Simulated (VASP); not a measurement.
# ZnPt (P4/mmm) in VASP: relaxation of shape and atoms at fixed volume with r2SCAN

Aim: the relaxation of shape and atoms at fixed volume of ZnPt with r2SCAN.

All numbers are computed with VASP 6.6.1; they aren't measurements. Logs are shortened: lines on timing, memory, paths and dates and some standing lists are left out, and cuts for length are marked.

## (1) The cell of the first run

It takes space group P4/mmm (No. 123, tetragonal). The conventional cell has a = 2.883 Å, b = 2.883 Å, c = 3.505 Å, α = 90.00°, β = 90.00°, γ = 90.00°. Within 3.6 Å of Zn (site symmetry 4/mmm) lie 8 Pt at 2.69 Å and 6 Zn at 2.88 to 3.51 Å. Within 3.6 Å of Pt (site symmetry 4/mmm) lie 8 Zn at 2.69 Å and 6 Pt at 2.88 to 3.51 Å.

## (2) Relaxation of shape and atoms at fixed volume, r2SCAN (14.57 Å³/atom)

POSCAR

```
ZnPt
1.0
    2.8830578016      0.0000000000      0.0000000000
    0.0000000000      2.8830578016      0.0000000000
    0.0000000000      0.0000000000      3.5054427272
Zn Pt
1 1
Direct
    0.5000000000      0.5000000000      0.5000000000
    0.0000000000      0.0000000000      0.0000000000
```

INCAR.step1

```
PREC     = Accurate       # precision mode
ENCUT    = 600            # plane-wave cutoff, eV
ISMEAR   = 0              # smearing method
SIGMA    = 0.1            # smearing width, eV
LREAL    = F              # projectors in reciprocal space
LASPH    = T              # aspherical terms in the spheres
NELM     = 80             # most SCF steps
GGA      = PE             # functional
ALGO     = Normal         # electronic algorithm
EDIFF    = 1E-4           # SCF threshold, eV
LWAVE    = T              # write WAVECAR
LCHARG   = F              # write CHGCAR
```

INCAR.step2

```
PREC     = Accurate       # precision mode
ENCUT    = 600            # plane-wave cutoff, eV
EDIFF    = 1E-6           # SCF threshold, eV
ISMEAR   = 0              # smearing method
SIGMA    = 0.1            # smearing width, eV
LREAL    = F              # projectors in reciprocal space
LASPH    = T              # aspherical terms in the spheres
NELM     = 80             # most SCF steps
ALGO     = Normal         # electronic algorithm
ISIF     = 4              # what is computed and relaxed
LWAVE    = F              # write WAVECAR
LCHARG   = F              # write CHGCAR
METAGGA  = R2SCAN         # meta-GGA
LMIXTAU  = T            
IBRION   = 2              # ionic algorithm
NSW      = 50             # ionic steps
EDIFFG   = -0.01          # ionic threshold
ISTART   = 1
```

KPOINTS

```
regular mesh
0
Gamma
  14 14 12
```

Potentials or basis: VASP PAW PBE potentials, release 64 (Zn, Pt).

The run is started by

```console
$ cat potpaw_PBE.64/Zn/POTCAR potpaw_PBE.64/Pt/POTCAR > POTCAR
$ cp INCAR.step1 INCAR
$ mpirun -np 1 vasp_std > vasp.out
$ cp INCAR.step2 INCAR
$ mpirun -np 1 vasp_std > vasp.out
```

OUTCAR:

```text
PREC = Accurate
   ENCUT = 600
   EDIFF = 1E-6
   ISMEAR = 0
   LREAL = F
   LASPH = T
   NELM = 80
   ISIF = 4
   METAGGA = R2SCAN
   IBRION = 2
   NSW = 50
   EDIFFG = -0.01
   ISTART = 1

 ion  position               nearest neighbor table
   1  0.500  0.500  0.500-   2 2.69   2 2.69   2 2.69   2 2.69   2 2.69   2 2.69   2 2.69   2 2.69

   2  0.000  0.000  0.000-   1 2.69   1 2.69   1 2.69   1 2.69   1 2.69   1 2.69   1 2.69   1 2.69

  LATTYP: Found a simple tetragonal cell.
 ALAT       =     2.8830578016
 C/A-ratio  =     1.2158766728

  Lattice vectors:

 A1 = (   2.8830578016,   0.0000000000,   0.0000000000)
 A2 = (   0.0000000000,   2.8830578016,   0.0000000000)
 A3 = (   0.0000000000,   0.0000000000,   3.5054427272)

Analysis of symmetry for initial positions (statically):
=====================================================================
 Subroutine PRICEL returns:
 Original cell was already a primitive cell.

 Routine SETGRP: Setting up the symmetry group for a
 simple tetragonal supercell.

 Subroutine GETGRP returns: Found 16 space group operations
 (whereof 16 operations were pure point group operations)
 out of a pool of 16 trial point group operations.

The static configuration has the point symmetry D_4h.

Analysis of symmetry for dynamics (positions and initial velocities):
=====================================================================
 Subroutine PRICEL returns:
 Original cell was already a primitive cell.

 Routine SETGRP: Setting up the symmetry group for a
 simple tetragonal supercell.

 Subroutine GETGRP returns: Found 16 space group operations
 (whereof 16 operations were pure point group operations)
 out of a pool of 16 trial point group operations.

The dynamic configuration has the point symmetry D_4h.

 Subroutine INISYM returns: Found 16 space group operations
 (whereof 16 operations are pure point group operations),
 and found     1 'primitive' translations

----------------------------------------------------------------------------------------

                                     Primitive cell

  volume of cell :      29.1373

  direct lattice vectors                    reciprocal lattice vectors
     2.883057802  0.000000000  0.000000000     0.346853955  0.000000000  0.000000000
     0.000000000  2.883057802  0.000000000     0.000000000  0.346853955  0.000000000
     0.000000000  0.000000000  3.505442727     0.000000000  0.000000000  0.285270671

  length of vectors
     2.883057802  2.883057802  3.505442727     0.346853955  0.346853955  0.285270671

  position of ions in fractional coordinates (direct lattice)
     0.500000000  0.500000000  0.500000000
     0.000000000  0.000000000  0.000000000

  ion indices of the primitive-cell ions
   primitive index   ion index
                 1           1
                 2           2

----------------------------------------------------------------------------------------

 KPOINTS: regular mesh

Automatic generation of k-mesh.
 Grid dimensions read from file:
 generate k-points for:   14   14   12

 Generating k-lattice:

  Cartesian coordinates                     Fractional coordinates (reciprocal lattice)
     0.024775282  0.000000000  0.000000000     0.071428571  0.000000000  0.000000000
     0.000000000  0.024775282  0.000000000     0.000000000  0.071428571  0.000000000
     0.000000000  0.000000000  0.023772556     0.000000000  0.000000000  0.083333333

  Length of vectors
     0.024775282  0.024775282  0.023772556

  Shift w.r.t. Gamma in fractional coordinates (k-lattice)
     0.000000000  0.000000000  0.000000000

 Subroutine IBZKPT returns following result:
 ===========================================

 Found    252 irreducible k-points:

 Following reciprocal coordinates:
            Coordinates               Weight
  0.000000  0.000000  0.000000      1.000000
  0.071429  0.000000  0.000000      4.000000
  0.142857  0.000000  0.000000      4.000000
  0.214286  0.000000  0.000000      4.000000
  0.285714  0.000000  0.000000      4.000000
  0.357143  0.000000  0.000000      4.000000
[... 16 lines left out ...]
  0.285714  0.214286  0.000000      8.000000
  0.357143  0.214286  0.000000      8.000000
 [... further k-points ...]
   k-points           NKPTS =    252   k-points in BZ     NKDIM =    252   number of bands    NBANDS=     15
   number of dos      NEDOS =    301   number of ions     NIONS =      2
   total plane-waves  NPLWV =  16128
   dimension x,y,z NGX =    24 NGY =   24 NGZ =   28
   dimension x,y,z NGXF=    48 NGYF=   48 NGZF=   56
   ions per type =               1   1
   NGX,Y,Z   is equivalent  to a cutoff of  13.84, 13.84, 13.28 a.u.
   NGXF,Y,Z  is equivalent  to a cutoff of  27.68, 27.68, 26.56 a.u.
 SYSTEM =  unknown system
   PREC   = accura    normal or accurate (medium, high low for compatibility)
   ISTART =      1    job   : 0-new  1-cont  2-samecut
   ICHARG =      0    charge: 1-file 2-atom 10-const
   ISPIN  =      1    spin polarized calculation?
   LNONCOLLINEAR =      F non collinear calculations
   LSORBIT =      F    spin-orbit coupling
   LASPH  =      T    aspherical Exc in radial PAW
   ENCUT  =  600.0 eV  44.10 Ry    6.64 a.u.   5.76  5.76  7.00*2*pi/ulx,y,z
   NELM   =     80;   NELMIN=  2; NELMDL=  0     # of ELM steps
   EDIFF  = 0.1E-05   stopping-criterion for ELM
   LREAL  =      F    real-space projection
   EDIFFG = -.1E-01   stopping-criterion for IOM
   NSW    =     50    number of steps for IOM
   IBRION =      2    ionic relax: 0-MD 1-quasi-New 2-CG
   NFREE  =      1    steps in history (QN), initial steepest desc. (CG)
   ISIF   =      4    stress and relaxation
   ISYM   =      2    0-nonsym 1-usesym 2-fastsym
   POTIM  = 0.5000    time-step for ionic-motion
   TEBEG  =    0.0;   TEEND  =   0.0 temperature during run
   PSTRESS=    0.0 pullay stress
   NELECT =      22.0000    total number of electrons
   NUPDOWN=      -1.0000    fix difference up-down
   EMIN   =  10.00;   EMAX   =-10.00  energy-range for DOS
   EFERMI =   0.00;   METHOD = LEGACY
   ISMEAR =     0;   SIGMA  =   0.10  broadening in eV -4-tet -1-fermi 0-gaus
   EFERMI_NEDOS =   21; number of points for ismear=-14 and -15
   IALGO  =     38    algorithm
   IMIX   =      4    mixing-type and parameters
     AMIX     =   0.40;   BMIX     =  1.00
     AMIX_MAG =   1.60;   BMIX_MAG =  1.00
  volume/ion in A,a.u.               =      14.57        98.31
  Fermi-wavevector in a.u.,A,eV,Ry     =   1.490731  2.817073 30.235929  2.222278
  Thomas-Fermi vector in A             =   2.603475
   LORBIT       =      0    0 simple, 1 ext, 2 COOP (PROOUT), +10 PAW based schemes
   METAGGA = R2SCAN    functional components
   LHFCALC =     F    Hartree Fock is set to
   AEXX    =    0.0000 exact exchange contribution
   IVDW    =     0    specifies the selected vdW correction
   LEPSILON=     F    determine dielectric tensor
   LRPA    =     F    only Hartree local field effects (RPA)
 conjugate gradient relaxation of ions
 non-spin polarized calculation
 Gauss-broadening in eV      SIGMA  =   0.10
  energy-cutoff  :      600.00
  volume of cell :       29.14
 maximum number of plane-waves:       992
 NGX is ok and might be reduce to    24
   NGX = 11   NGY = 11   NGZ = 15

--------------------------------------- Ionic step        1  -------------------------------------------

 number of electron      22.0000000 magnetization

 Free energy of the ion-electron system (eV)
  ---------------------------------------------------
  ext. energy  EPLUGINS =         0.00000000
  ---------------------------------------------------
  free energy    TOTEN  =       -61.64585869 eV

  energy without entropy =      -61.64388312  energy(sigma->0) =      -61.64487091

------------------------ aborting loop because EDIFF is reached ----------------------------------------

  FORCE on cell =-STRESS in cart. coord.  units (eV):
  Direction    XX          YY          ZZ          XY          YZ          ZX
  --------------------------------------------------------------------------------------
  -------------------------------------------------------------------------------------
  Total       -0.8954091     -0.8954091     -0.7742930      0.0000000      0.0000000      0.0000000
  in kB      -49.2359731    -49.2359731    -42.5761452      0.0000000      0.0000000      0.0000000
  external PRESSURE =     -47.0160305 kB  Pullay stress =       0.0000000 kB
[... 57 lines left out ...]
  energy  without entropy=      -61.6440391296  energy(sigma->0) =      -61.64504497

--------------------------------------- Ionic step        3  -------------------------------------------

 number of electron      21.9999999 magnetization

 Free energy of the ion-electron system (eV)
  ---------------------------------------------------
  ext. energy  EPLUGINS =         0.00000000
  ---------------------------------------------------
  free energy    TOTEN  =       -61.64619720 eV

  energy without entropy =      -61.64411597  energy(sigma->0) =      -61.64515659

 E-fermi :   7.0525     XC(G=0): -13.8666

 val. band max:        7.0140068448   @ k =   0.5000   0.4286   0.0833
 cond. band min:       7.0579970771   @ k =   0.2143   0.0000   0.3333
 fundamental gap:      0.0439902323
 Fermi energy:         7.0525281118

 k-point     1 :       0.0000    0.0000    0.0000
  band No.  band energies     occupation
      1      -3.5425      2.00000
      2      -0.8952      2.00000
      3      -0.8700      2.00000
      4      -0.1303      2.00000
      5      -0.1303      2.00000
      6       0.0841      2.00000
      7       2.3569      2.00000
      8       2.9240      2.00000
      9       5.4458      2.00000
     10       5.4458      2.00000
     11       6.0041      2.00000
     12       9.6672      0.00000
     13      15.9250      0.00000
     14      15.9250      0.00000
     15      16.3094      0.00000
[... 397 lines left out ...]
 k-point    24 :       0.3571    0.2143    0.0000
  band No.  band energies     occupation
      1      -0.8363      2.00000
      2      -0.4638      2.00000
      3      -0.4575      2.00000
      4      -0.2444      2.00000
      5      -0.2251      2.00000
      6       0.6051      2.00000
      7       3.1430      2.00000
      8       3.5258      2.00000
      9       3.5382      2.00000
     10       4.8227      2.00000
     11       4.8614      2.00000
     12       9.4799      0.00000
     13      14.4368      0.00000
     14      15.9018      0.00000
     15      17.4532      0.00000

 [... further k-points ...]

------------------------ aborting loop because EDIFF is reached ----------------------------------------

  FORCE on cell =-STRESS in cart. coord.  units (eV):
  Direction    XX          YY          ZZ          XY          YZ          ZX
  --------------------------------------------------------------------------------------
  -------------------------------------------------------------------------------------
  Total       -0.8405430     -0.8405430     -0.8429662      0.0000000      0.0000000      0.0000000
  in kB      -46.2190422    -46.2190422    -46.3522849      0.0000000      0.0000000      0.0000000
  external PRESSURE =     -46.2634564 kB  Pullay stress =       0.0000000 kB
[... 17 lines left out ...]
  FREE ENERGIE OF THE ION-ELECTRON SYSTEM (eV)
  ---------------------------------------------------
  free  energy   TOTEN  =       -61.6461972027 eV

  energy  without entropy=      -61.6441159745  energy(sigma->0) =      -61.64515659

 reached required accuracy - stopping structural energy minimisation
```

Run time: 16 min. Hardware: 1 thread of Intel Xeon 8259CL, shared host; peak memory 0.28 GiB.

Results:

```
Free energy               : -61.6462 eV
Energy gained by relaxing : 0.2 meV/atom
Ionic steps               : 3
Pressure after relaxing   : -4.6 GPa
Band gap on the k mesh    : zero (bands 11 and 12 overlap by 5.15 eV)
```

Step by step:
| step | energy change (eV) | largest force (eV/Å) | pressure (GPa) | volume (Å³) |
| --- | --- | --- | --- | --- |
| 1 | 0.0000 | 0.0000 | -4.70 | 29.14 |
| 2 | -0.0002 | 0.0000 | -4.68 | 29.14 |
| 3 | -0.0003 | 0.0000 | -4.63 | 29.14 |

Final structure:
```cif
data_structure
_symmetry_space_group_name_H-M 'P 1'
_symmetry_Int_Tables_number 1
_cell_length_a 2.8746
_cell_length_b 2.8746
_cell_length_c 3.5260
_cell_angle_alpha 90.000
_cell_angle_beta 90.000
_cell_angle_gamma 90.000
_cell_volume 29.14
loop_
_atom_site_label
_atom_site_type_symbol
_atom_site_fract_x
_atom_site_fract_y
_atom_site_fract_z
_atom_site_occupancy
Zn1 Zn 0.50000 0.50000 0.50000 1
Pt1 Pt 0.00000 0.00000 0.00000 1
```

Caveat: the PAW data sets were made with another functional, which shifts forces and pressure a little; spin-orbit coupling is left out, which moves the levels of the heavy elements.

The gap in the log of VASP goes by the Fermi energy; the results here count the filled bands.